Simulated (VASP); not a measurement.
# SbAs (R3m) in VASP: notebook, part 2 of 2

VASP 6.6.1.

## 3. Relaxation of cell and atoms, PBE, target pressure 20 GPa, at which the enthalpy is minimised

The input, INCAR:

```
SYSTEM = SbAs
ALGO     = Normal         ! electronic algorithm
EDIFF    = 1E-7           ! SCF threshold, eV
EDIFFG   = -0.02          ! ionic threshold
ENCUT    = 600            ! plane-wave cutoff, eV
GGA      = PE             ! functional
IBRION   = 2              ! ionic algorithm
ISIF     = 3              ! what is computed and relaxed
ISMEAR   = -1             ! smearing method
LASPH    = .TRUE.         ! aspherical terms in the spheres
LCHARG   = .FALSE.        ! write CHGCAR
LREAL    = .FALSE.        ! projectors in reciprocal space
LWAVE    = .FALSE.        ! write WAVECAR
NELM     = 100            ! most SCF steps
NSW      = 60             ! ionic steps
PREC     = Accurate       ! precision mode
PSTRESS  = 200          
SIGMA    = 0.05           ! smearing width, eV
```

The input, KPOINTS:

```
k-points
0
G
  8 8 8
  0 0 0
```

The input, POSCAR:

```
SbAs
1.0
    2.0327141219      1.1735880455      3.7165943000
   -2.0327141219      1.1735880455      3.7165943000
    0.0000000000     -2.3471760909      3.7165943000
Sb As
1 1
Direct
    0.7709015900      0.7709015900      0.7709015900
    0.2291004100      0.2291004100      0.2291004100
```

Potentials or basis: VASP PAW PBE potentials, release 64 (Sb, As).

Command:

```
> cat potpaw_PBE.64/Sb/POTCAR potpaw_PBE.64/As/POTCAR > POTCAR
> mpirun -np 1 vasp_std > vasp.out
```

OUTCAR:

```text
SYSTEM = SbAs
   EDIFF = 1E-7
   EDIFFG = -0.02
   ENCUT = 600
   GGA = PE
   IBRION = 2
   ISIF = 3
   ISMEAR = -1
   LASPH = .TRUE.
   LREAL = .FALSE.
   NELM = 100
   NSW = 60
   PREC = Accurate
   PSTRESS = 200

 ion  position               nearest neighbor table
   1  0.771  0.771  0.771-   2 2.73   2 2.73   2 2.73   2 3.30   2 3.30   2 3.30
   2  0.229  0.229  0.229-   1 2.73   1 2.73   1 2.73   1 3.30   1 3.30   1 3.30

  LATTYP: Found a trigonal (rhomboedric) cell.
 ALAT       =     4.3957148216
 COS(alpha) =     0.5723154261

  Lattice vectors:

 A1 = (   2.0327141219,   1.1735880455,   3.7165943000)
 A2 = (  -2.0327141219,   1.1735880455,   3.7165943000)
 A3 = (   0.0000000000,  -2.3471760909,   3.7165943000)

Analysis of symmetry for initial positions (statically):
=====================================================================
 Subroutine PRICEL returns:
 Original cell was already a primitive cell.

 Routine SETGRP: Setting up the symmetry group for a
 trigonal (rhombohedral) supercell.

 Subroutine GETGRP returns: Found  6 space group operations
 (whereof  6 operations were pure point group operations)
 out of a pool of 12 trial point group operations.

The static configuration has the point symmetry C_3v.

Analysis of symmetry for dynamics (positions and initial velocities):
=====================================================================
 Subroutine PRICEL returns:
 Original cell was already a primitive cell.

 Routine SETGRP: Setting up the symmetry group for a
 trigonal (rhombohedral) supercell.

 Subroutine GETGRP returns: Found  6 space group operations
 (whereof  6 operations were pure point group operations)
 out of a pool of 12 trial point group operations.

The dynamic configuration has the point symmetry C_3v.

 Subroutine INISYM returns: Found  6 space group operations
 (whereof  6 operations are pure point group operations),
 and found     1 'primitive' translations

----------------------------------------------------------------------------------------

                                     Primitive cell

  volume of cell :      53.1972

  direct lattice vectors                    reciprocal lattice vectors
     2.032714122  1.173588046  3.716594300     0.245976547  0.142014625  0.089687845
    -2.032714122  1.173588046  3.716594300    -0.245976547  0.142014625  0.089687845
     0.000000000 -2.347176091  3.716594300     0.000000000 -0.284029251  0.089687845

  length of vectors
     4.395714822  4.395714822  4.395714822     0.297853193  0.297853193  0.297853193

  position of ions in fractional coordinates (direct lattice)
     0.770901590  0.770901590  0.770901590
     0.229100410  0.229100410  0.229100410

  ion indices of the primitive-cell ions
   primitive index   ion index
                 1           1
                 2           2

----------------------------------------------------------------------------------------

 KPOINTS: k-points

Automatic generation of k-mesh.
 Grid dimensions read from file:
 generate k-points for:    8    8    8

 Generating k-lattice:

  Cartesian coordinates                     Fractional coordinates (reciprocal lattice)
     0.030747068  0.017751828  0.011210981     0.125000000  0.000000000  0.000000000
    -0.030747068  0.017751828  0.011210981     0.000000000  0.125000000  0.000000000
     0.000000000 -0.035503656  0.011210981     0.000000000  0.000000000  0.125000000

  Length of vectors
     0.037231649  0.037231649  0.037231649

  Shift w.r.t. Gamma in fractional coordinates (k-lattice)
     0.000000000  0.000000000  0.000000000

 Subroutine IBZKPT returns following result:
 ===========================================

 Found     65 irreducible k-points:

 Following reciprocal coordinates:
            Coordinates               Weight
  0.000000  0.000000  0.000000      1.000000
  0.125000  0.000000  0.000000      6.000000
  0.250000  0.000000  0.000000      6.000000
  0.375000  0.000000  0.000000      6.000000
  0.500000  0.000000  0.000000      3.000000
  0.125000  0.125000  0.000000      6.000000
[... 16 lines left out ...]
  0.250000  0.125000  0.125000      6.000000
  0.375000  0.125000  0.125000      6.000000
 [... further k-points ...]
   k-points           NKPTS =     65   k-points in BZ     NKDIM =     65   number of bands    NBANDS=      9
   number of dos      NEDOS =    301   number of ions     NIONS =      2
   total plane-waves  NPLWV =  46656
   dimension x,y,z NGX =    36 NGY =   36 NGZ =   36
   dimension x,y,z NGXF=    72 NGYF=   72 NGZF=   72
   ions per type =               1   1
   NGX,Y,Z   is equivalent  to a cutoff of  13.62, 13.62, 13.62 a.u.
   NGXF,Y,Z  is equivalent  to a cutoff of  27.23, 27.23, 27.23 a.u.
 SYSTEM =  SbAs
   PREC   = accura    normal or accurate (medium, high low for compatibility)
   ISTART =      0    job   : 0-new  1-cont  2-samecut
   ICHARG =      2    charge: 1-file 2-atom 10-const
   ISPIN  =      1    spin polarized calculation?
   LNONCOLLINEAR =      F non collinear calculations
   LSORBIT =      F    spin-orbit coupling
   LASPH  =      T    aspherical Exc in radial PAW
   ENCUT  =  600.0 eV  44.10 Ry    6.64 a.u.   8.78  8.78  8.78*2*pi/ulx,y,z
   NELM   =    100;   NELMIN=  2; NELMDL= -5     # of ELM steps
   EDIFF  = 0.1E-06   stopping-criterion for ELM
   LREAL  =      F    real-space projection
   EDIFFG = -.2E-01   stopping-criterion for IOM
   NSW    =     60    number of steps for IOM
   IBRION =      2    ionic relax: 0-MD 1-quasi-New 2-CG
   NFREE  =      1    steps in history (QN), initial steepest desc. (CG)
   ISIF   =      3    stress and relaxation
   ISYM   =      2    0-nonsym 1-usesym 2-fastsym
   POTIM  = 0.5000    time-step for ionic-motion
   TEBEG  =    0.0;   TEEND  =   0.0 temperature during run
   PSTRESS=  200.0 pullay stress
   NELECT =      10.0000    total number of electrons
   NUPDOWN=      -1.0000    fix difference up-down
   EMIN   =  10.00;   EMAX   =-10.00  energy-range for DOS
   EFERMI =   0.00;   METHOD = LEGACY
   ISMEAR =    -1;   SIGMA  =   0.05  broadening in eV -4-tet -1-fermi 0-gaus
   EFERMI_NEDOS =   21; number of points for ismear=-14 and -15
   IALGO  =     38    algorithm
   IMIX   =      4    mixing-type and parameters
     AMIX     =   0.40;   BMIX     =  1.00
     AMIX_MAG =   1.60;   BMIX_MAG =  1.00
  volume/ion in A,a.u.               =      26.60       179.50
  Fermi-wavevector in a.u.,A,eV,Ry     =   0.937804  1.772192 11.966000  0.879476
  Thomas-Fermi vector in A             =   2.064952
   LORBIT       =      0    0 simple, 1 ext, 2 COOP (PROOUT), +10 PAW based schemes
   GGA     = PE    functional components
   LHFCALC =     F    Hartree Fock is set to
   AEXX    =    0.0000 exact exchange contribution
   IVDW    =     0    specifies the selected vdW correction
   LEPSILON=     F    determine dielectric tensor
   LRPA    =     F    only Hartree local field effects (RPA)
 conjugate gradient relaxation of ions
 non-spin polarized calculation
  energy-cutoff  :      600.00
  volume of cell :       53.20
 maximum number of plane-waves:      1809
   NGX = 17   NGY = 17   NGZ = 17

--------------------------------------- Ionic step        1  -------------------------------------------

 number of electron      10.0000000 magnetization

 Free energy of the ion-electron system (eV)
  ---------------------------------------------------
  ext. energy  EPLUGINS =         0.00000000
  ---------------------------------------------------
  free energy    TOTEN  =        -8.83634663 eV

  energy without entropy =       -8.83469603  energy(sigma->0) =       -8.83552133

 E-fermi :   6.2758     XC(G=0):  -9.5912

 val. band max:        6.2692624207   @ k =   0.3750   0.2500   0.2500
 cond. band min:       6.4158076608   @ k =   0.3750   0.1250   0.1250
 fundamental gap:      0.1465452401
 Fermi energy:         6.2757883567
[... 694 lines left out ...]
  energy  without entropy=       -8.3722964222  energy(sigma->0) =       -8.37386803

  enthalpy is  TOTEN    =        -2.8374513805 eV   P V=        5.5379882591

[... ionic steps 4 to 14 ...]

--------------------------------------- Ionic step       15  -------------------------------------------

 number of electron      10.0000000 magnetization

------------------------ aborting loop because EDIFF is reached ----------------------------------------
[... 71 lines left out ...]
--------------------------------------- Ionic step       17  -------------------------------------------

 number of electron      10.0000000 magnetization

 Free energy of the ion-electron system (eV)
  ---------------------------------------------------
  ext. energy  EPLUGINS =         0.00000000
  ---------------------------------------------------
  free energy    TOTEN  =        -8.25182210 eV

  energy without entropy =       -8.24452472  energy(sigma->0) =       -8.24817341

 E-fermi :   9.1918     XC(G=0): -10.7816

 val. band max:        9.1675672395   @ k =  -0.3750   0.1250   0.0000
 cond. band min:       9.1937309158   @ k =  -0.2500   0.5000   0.2500
 fundamental gap:      0.0261636763
 Fermi energy:         9.1917664605
[... 321 lines left out ...]
  energy  without entropy=       -8.2445247203  energy(sigma->0) =       -8.24817341

  enthalpy is  TOTEN    =        -3.1032359949 eV   P V=        5.1485861030

 reached required accuracy - stopping structural energy minimisation
```

Wall time 2.8 min (1 thread of Intel Xeon 6975P-C (Granite Rapids), shared host); peak memory 0.24 GiB.

Results:

| Quantity | Value |
| --- | --- |
| Free energy | -8.2518 eV |
| Relaxed volume | 20.62 Å³/atom |
| Relaxed cell | a = 3.951 Å, b = 3.951 Å, c = 3.951 Å, α = 57.65°, β = 57.65°, γ = 57.65° |
| Space group after relaxing (to 0.05 Å) | R3m (No. 160) |
| Energy change on relaxing (the enthalpy is what falls) | +292.3 meV/atom |
| Ionic steps | 17 |
| Pressure after relaxing | 20.0 GPa |
| Largest force after relaxing | 0.012 eV/Å |
| Band gap on the k mesh | none (metal or under the smearing width) |

Forces on the atoms (eV/Å):
```
Sb   0.000  0.000 -0.012
As   0.000  0.000  0.012
```

Stress tensor (GPa, compression positive):
```
19.95  0.00  0.00
 0.00 19.95  0.00
 0.00  0.00 20.15
```

Step by step:
```tsv
step	energy change (eV)	largest force (eV/Å)	pressure (GPa)	volume (Å³)
1	0.0000	0.2063	1.25	53.20
2	3.7742	5.3804	89.45	32.65
3	0.4609	1.6432	18.20	44.36
4	0.5214	1.7549	19.77	43.85
5	0.5436	1.7947	20.34	43.66
6	0.5708	0.7662	21.70	41.83
7	0.7151	0.2553	24.37	40.36
8	0.3507	0.1111	13.25	43.50
9	0.5520	0.0734	19.73	41.52
10	0.5550	0.0765	19.82	41.50
11	0.5603	0.0607	19.90	41.45
12	0.5773	0.0273	20.19	41.31
13	0.5802	0.0238	20.25	41.29
14	0.5507	0.0012	19.29	41.52
15	0.5693	0.0136	19.90	41.37
16	0.5731	0.0126	19.92	41.34
17	0.5845	0.0123	20.01	41.24
```

Final structure:
```xyz
2
Lattice="1.9047 1.0997 3.2819 -1.9047 1.0997 3.2819 0.0000 -2.1994 3.2819" Properties=species:S:1:pos:R:3 pbc="T T T"
Sb    0.0000    0.0000    7.4114
As    0.0000    0.0000    2.4343
```

Levels at points of the mesh, in eV from the Fermi level:
```csv
k point,band 3,band 4,band 5,band 6,band 7,band 8
"(0.00, 0.00, 0.00)",-2.79,-1.99,-1.99,4.17,4.19,4.19
"(0.50, 0.00, 0.00)",-1.73,-1.43,-0.88,-0.40,-0.12,1.02
"(0.50, 0.50, 0.00)",-7.57,-5.12,-4.59,1.50,6.77,6.92
"(0.50, 0.50, 0.50)",-1.17,-1.17,-0.13,-0.13,0.35,1.67
```

Caveat: the cell is relaxed towards a set pressure, so the enthalpy falls and the energy may rise; the volume moved by over 15 % at a fixed basis, so the end points are rough. The run has no spin-orbit coupling, so splittings on Sb are missing.

## 4. Relaxation of cell and atoms, PBE, target pressure 30 GPa, at which the enthalpy is minimised

Changes to INCAR since step 3:

```diff
@@ -16,3 +16,3 @@
 PREC     = Accurate       ! precision mode
-PSTRESS  = 200          
+PSTRESS  = 300          
 SIGMA    = 0.05           ! smearing width, eV
```

KPOINTS is that of step 3.

POSCAR is that of step 3.

Command:

```
> cat potpaw_PBE.64/Sb/POTCAR potpaw_PBE.64/As/POTCAR > POTCAR
> mpirun -np 1 vasp_std > vasp.out
```

Wall time 3.2 min (1 thread of Intel Xeon 6975P-C (Granite Rapids), shared host); peak memory 0.25 GiB.

The run converged. Its results:

```
Free energy                                            : -7.8593 eV
Relaxed volume                                         : 19.34 Å³/atom
Relaxed cell                                           : a = 3.910 Å, b = 3.910 Å, c = 3.910 Å, α = 56.32°, β = 56.32°, γ = 56.32°
Space group after relaxing (to 0.05 Å)                 : R-3m (No. 166)
Energy change on relaxing (the enthalpy is what falls) : +488.5 meV/atom
Ionic steps                                            : 16
Pressure after relaxing                                : 30.1 GPa
Largest force after relaxing                           : 0.018 eV/Å
Band gap on the k mesh                                 : none (metal or under the smearing width)
```

Forces in eV/Å, atoms in the order of the input:
```
Sb   0.000  0.000  0.018
As   0.000  0.000 -0.018
```

Step by step:
```csv
step,energy change (eV),largest force (eV/Å),pressure (GPa),volume (Å³)
1,0.0000,0.2063,1.25,53.20
2,12.3050,11.9045,273.87,24.26
3,0.6743,2.0499,23.53,42.77
4,0.8355,2.3025,27.38,41.74
5,0.9648,2.4914,30.38,41.02
6,1.0257,0.9248,32.63,38.83
7,1.2586,0.3093,37.27,37.40
8,0.5458,0.0059,18.81,41.57
9,0.9484,0.0889,29.51,38.87
10,0.9551,0.0926,29.68,38.83
11,0.9643,0.0636,29.87,38.77
12,0.9969,0.0264,30.63,38.57
13,0.9128,0.0354,28.38,39.03
14,0.9698,0.0305,29.92,38.72
15,0.9737,0.0235,30.00,38.70
16,0.9770,0.0180,30.07,38.68
```

Final structure:
```yaml
crystal:
  lattice:
    - [1.84545, 1.06547, 3.27843]
    - [-1.84545, 1.06547, 3.27843]
    - [0.00000, -2.13094, 3.27843]
  atoms:
    - { symbol: Sb, position: [0.74965, 0.74965, 0.74965] }
    - { symbol: As, position: [0.25035, 0.25035, 0.25035] }
```

Levels at points of the mesh, in eV from the Fermi level:
```
           k point  band 3  band 4  band 5  band 6  band 7  band 8
(0.00, 0.00, 0.00)   -3.36   -1.96   -1.96    4.15    4.41    4.41
(0.50, 0.00, 0.00)   -2.05   -1.49   -1.33   -0.53   -0.08    1.14
(0.50, 0.50, 0.00)   -7.82   -5.67   -4.78    1.23    7.10    7.26
(0.50, 0.50, 0.50)   -1.11   -1.11    0.01    0.01    0.71    2.21
```

Caveat: the cell is relaxed towards a set pressure, so the enthalpy falls and the energy may rise; the volume moved by over 15 % at a fixed basis, so the end points are rough. The run has no spin-orbit coupling, so splittings on Sb are missing.

## 5. For comparison

An earlier run on the cell as given: functional PBE; potentials or basis VASP PAW PBE potentials, release 64 (Sb, As); cutoff 520 eV; k mesh 8 × 8 × 8; occupations fermi-dirac, width 0.05 eV; no spin polarisation.

- Pressure: 1.2 GPa
- Largest force: 0.206 eV/Å
- Band gap on the k mesh: none (metal or under the smearing width)

## 6. The runs side by side

```csv
task,cell,cutoff (eV),target pressure,gap on the mesh (eV),pressure (GPa),largest force (eV/Å)
relaxation of cell and atoms,relaxed to 10 GPa,600,10 GPa,none,10.0,0.01
relaxation of cell and atoms,relaxed to 20 GPa,600,20 GPa,none,20.0,0.01
relaxation of cell and atoms,relaxed to 30 GPa,600,30 GPa,none,30.1,0.02
single point,as given,520,-,none,1.2,0.21
```

Alike in all rows: level PBE; potentials or basis VASP PAW PBE potentials, release 64 (Sb, As); no spin polarisation; k mesh 8 × 8 × 8; smearing fermi-dirac 0.05 eV.

Caveats: the cell is relaxed towards a set pressure, so the enthalpy falls and the energy may rise (some runs); the volume moved by over 15 % at a fixed basis, so the end points are rough (some runs).

Absolute energies hang on the potentials; compare differences alone.
